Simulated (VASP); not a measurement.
# NiAsRh (P4/nmm) in VASP: notebook, part 2 of 3

VASP 6.6.1.

**3. Single point, r2SCAN**

This run uses another cell than the first one, of 12.52 Å³/atom.

Contents of POSCAR:

```
NiAsRh
1.0
    3.5245024839      0.0000000000      0.0000000000
    0.0000000000      3.5245024839      0.0000000000
    0.0000000000      0.0000000000      6.0480674953
Ni As Rh
2 2 2
Direct
    0.0000000000      0.0000000000      0.0000000000
    0.5000000000      0.5000000000      0.0000000000
    0.0000000000      0.5000000000      0.2513121255
    0.5000000000      0.0000000000      0.7486878745
    0.0000000000      0.5000000000      0.6389395423
    0.5000000000      0.0000000000      0.3610604577
```

Contents of INCAR.step1:

```
SYSTEM = NiAsRh
PREC = Accurate
ENCUT = 520
ISMEAR = 0
SIGMA = 0.1
LREAL = .False.
LASPH = .True.
NELM = 100
NBANDS = 39
GGA = PE
ALGO = Normal
EDIFF = 1E-4
LWAVE = .True.
LCHARG = .False.
```

Contents of INCAR.step2:

```
SYSTEM = NiAsRh
PREC = Accurate
ENCUT = 520
EDIFF = 1E-7
ISMEAR = 0
SIGMA = 0.1
LREAL = .False.
LASPH = .True.
NELM = 100
ALGO = Normal
ISIF = 2
LWAVE = .False.
LCHARG = .False.
METAGGA = R2SCAN
LMIXTAU = .True.
NBANDS = 39
ISTART = 1
```

Contents of KPOINTS:

```
regular mesh
0
Gamma
  10 10 6
  0 0 0
```

Potentials or basis: VASP PAW PBE potentials, release 64 (Ni, As, Rh_pv).

On the command line:

```sh
cat potpaw_PBE.64/Ni/POTCAR potpaw_PBE.64/As/POTCAR potpaw_PBE.64/Rh_pv/POTCAR > POTCAR
cp INCAR.step1 INCAR
mpirun -np 1 vasp_std > vasp.out
cp INCAR.step2 INCAR
mpirun -np 1 vasp_std > vasp.out
```

OUTCAR:

```text
SYSTEM = NiAsRh
   PREC = Accurate
   ENCUT = 520
   EDIFF = 1E-7
   ISMEAR = 0
   LREAL = .False.
   LASPH = .True.
   NELM = 100
   ISIF = 2
   METAGGA = R2SCAN
   ISTART = 1

 ion  position               nearest neighbor table
   1  0.000  0.000  0.000-   3 2.33   4 2.33   3 2.33   4 2.33   2 2.49   2 2.49   2 2.49   2 2.49
                             5 2.81   6 2.81   6 2.81   5 2.81
   2  0.500  0.500  0.000-   3 2.33   4 2.33   4 2.33   3 2.33   1 2.49   1 2.49   1 2.49   1 2.49
                             5 2.81   6 2.81   5 2.81   6 2.81
   3  0.000  0.500  0.251-   1 2.33   2 2.33   1 2.33   2 2.33   5 2.34   6 2.58   6 2.58   6 2.58
                             6 2.58
   4  0.500  0.000  0.749-   1 2.33   2 2.33   2 2.33   1 2.33   6 2.34   5 2.58   5 2.58   5 2.58
                             5 2.58
   5  0.000  0.500  0.639-   3 2.34   4 2.58   4 2.58   4 2.58   4 2.58   1 2.81   2 2.81   2 2.81
                             1 2.81   6 3.01   6 3.01   6 3.01   6 3.01
   6  0.500  0.000  0.361-   4 2.34   3 2.58   3 2.58   3 2.58   3 2.58   1 2.81   1 2.81   2 2.81
                             2 2.81   5 3.01   5 3.01   5 3.01   5 3.01

  LATTYP: Found a simple tetragonal cell.
 ALAT       =     3.5245024839
 C/A-ratio  =     1.7160060244

  Lattice vectors:

 A1 = (   3.5245024839,   0.0000000000,   0.0000000000)
 A2 = (   0.0000000000,   3.5245024839,   0.0000000000)
 A3 = (   0.0000000000,   0.0000000000,   6.0480674953)

Analysis of symmetry for initial positions (statically):
=====================================================================
 Subroutine PRICEL returns:
 Original cell was already a primitive cell.

 Routine SETGRP: Setting up the symmetry group for a
 simple tetragonal supercell.

 Subroutine GETGRP returns: Found 16 space group operations
 (whereof  8 operations were pure point group operations)
 out of a pool of 16 trial point group operations.

The static configuration has the point symmetry D_2d.
 The point group associated with its full space group is D_4h.

Analysis of symmetry for dynamics (positions and initial velocities):
[... 145 lines left out ...]
   METAGGA = R2SCAN    functional components
   LHFCALC =     F    Hartree Fock is set to
   AEXX    =    0.0000 exact exchange contribution
   IVDW    =     0    specifies the selected vdW correction
   LEPSILON=     F    determine dielectric tensor
   LRPA    =     F    only Hartree local field effects (RPA)
 non-spin polarized calculation
 Gauss-broadening in eV      SIGMA  =   0.10
  energy-cutoff  :      520.00
  volume of cell :       75.13
 maximum number of plane-waves:      2051
 NGX is ok and might be reduce to    28
   NGX = 13   NGY = 13   NGZ = 23

 number of electron      59.9999984 magnetization

 Free energy of the ion-electron system (eV)
  ---------------------------------------------------
  ext. energy  EPLUGINS =         0.00000000
  ---------------------------------------------------
  free energy    TOTEN  =      -104.08664164 eV

  energy without entropy =     -104.08404579  energy(sigma->0) =     -104.08534372

 E-fermi :  11.0874     XC(G=0): -14.1409

 val. band max:       11.0443472678   @ k =   0.1000   0.0000   0.1667
 cond. band min:      11.1023013232   @ k =   0.2000   0.1000   0.5000
 fundamental gap:      0.0579540553
 Fermi energy:        11.0873854142

 k-point     1 :       0.0000    0.0000    0.0000
  band No.  band energies     occupation
      1     -36.9876      2.00000
      2     -36.9242      2.00000
      3     -36.7994      2.00000
      4     -36.7994      2.00000
      5     -36.7200      2.00000
      6     -36.7200      2.00000
[... 997 lines left out ...]
     38      19.1274      0.00000
     39      19.1697      0.00000

 [... further k-points ...]

------------------------ aborting loop because EDIFF is reached ----------------------------------------

  FORCE on cell =-STRESS in cart. coord.  units (eV):
  Direction    XX          YY          ZZ          XY          YZ          ZX
  --------------------------------------------------------------------------------------
  -------------------------------------------------------------------------------------
  Total        4.9461663      4.9461663      4.9657985      0.0000000      0.0000000      0.0000000
  in kB      105.4792487    105.4792487    105.8979147      0.0000000      0.0000000      0.0000000
  external PRESSURE =     105.6188041 kB  Pullay stress =       0.0000000 kB

 VOLUME and BASIS-vectors are now :
 -----------------------------------------------------------------------------
  energy-cutoff  :      520.00
  volume of cell :       75.13
      direct lattice vectors                 reciprocal lattice vectors
     3.524502484  0.000000000  0.000000000     0.283727988  0.000000000  0.000000000
     0.000000000  3.524502484  0.000000000     0.000000000  0.283727988  0.000000000
     0.000000000  0.000000000  6.048067495     0.000000000  0.000000000  0.165342070

 POSITION                                       TOTAL-FORCE (eV/Angst)
 -----------------------------------------------------------------------------------
      0.00000      0.00000      0.00000        -0.000000      0.000000     -0.000000
      1.76225      1.76225      0.00000         0.000000     -0.000000     -0.000000
      0.00000      1.76225      1.51995        -0.000000      0.000000     -0.009750
      1.76225      0.00000      4.52811        -0.000000     -0.000000      0.009750
      0.00000      1.76225      3.86435        -0.000000      0.000000     -0.006818
      1.76225      0.00000      2.18372         0.000000     -0.000000      0.006818
 -----------------------------------------------------------------------------------
    total drift:                                0.000000      0.000000     -0.000000

  FREE ENERGIE OF THE ION-ELECTRON SYSTEM (eV)
  ---------------------------------------------------
  free  energy   TOTEN  =      -104.0866416380 eV

  energy  without entropy=     -104.0840457947  energy(sigma->0) =     -104.08534372
```

OUTCAR.step1:

```text
SYSTEM = NiAsRh
   PREC = Accurate
   ENCUT = 520
   ISMEAR = 0
   LREAL = .False.
   LASPH = .True.
[... 1254 lines left out ...]
      1.76225      0.00000      4.52811         0.000000      0.000000     -0.126452
      0.00000      1.76225      3.86435        -0.000000     -0.000000      0.026276
      1.76225      0.00000      2.18372         0.000000     -0.000000     -0.026276
 -----------------------------------------------------------------------------------
    total drift:                                0.000000      0.000000     -0.000000

  FREE ENERGIE OF THE ION-ELECTRON SYSTEM (eV)
  ---------------------------------------------------
  free  energy   TOTEN  =       -36.9285814526 eV

  energy  without entropy=      -36.9258518613  energy(sigma->0) =      -36.92721666
```

Run time: 5.7 min. Hardware: 1 thread of Intel Xeon 6975P-C (Granite Rapids), shared host; peak memory 0.36 GiB.

Results:

```
Free energy            : -104.0866 eV
Pressure               : 10.6 GPa
Largest force          : 0.010 eV/Å
Band gap on the k mesh : zero (bands 30 and 31 overlap by 1.54 eV)
```

Forces in eV/Å, atoms in the order of the input:
```
Ni   0.000  0.000  0.000
Ni   0.000  0.000  0.000
As   0.000  0.000 -0.010
As   0.000  0.000  0.010
Rh   0.000  0.000 -0.007
Rh   0.000  0.000  0.007
```

Caveat: the cell stands under pressure; the PAW data sets were made with another functional, which shifts forces and pressure a little.

[end of part 2 of 3]

The gap in the log of VASP goes by the Fermi energy; the results here count the filled bands.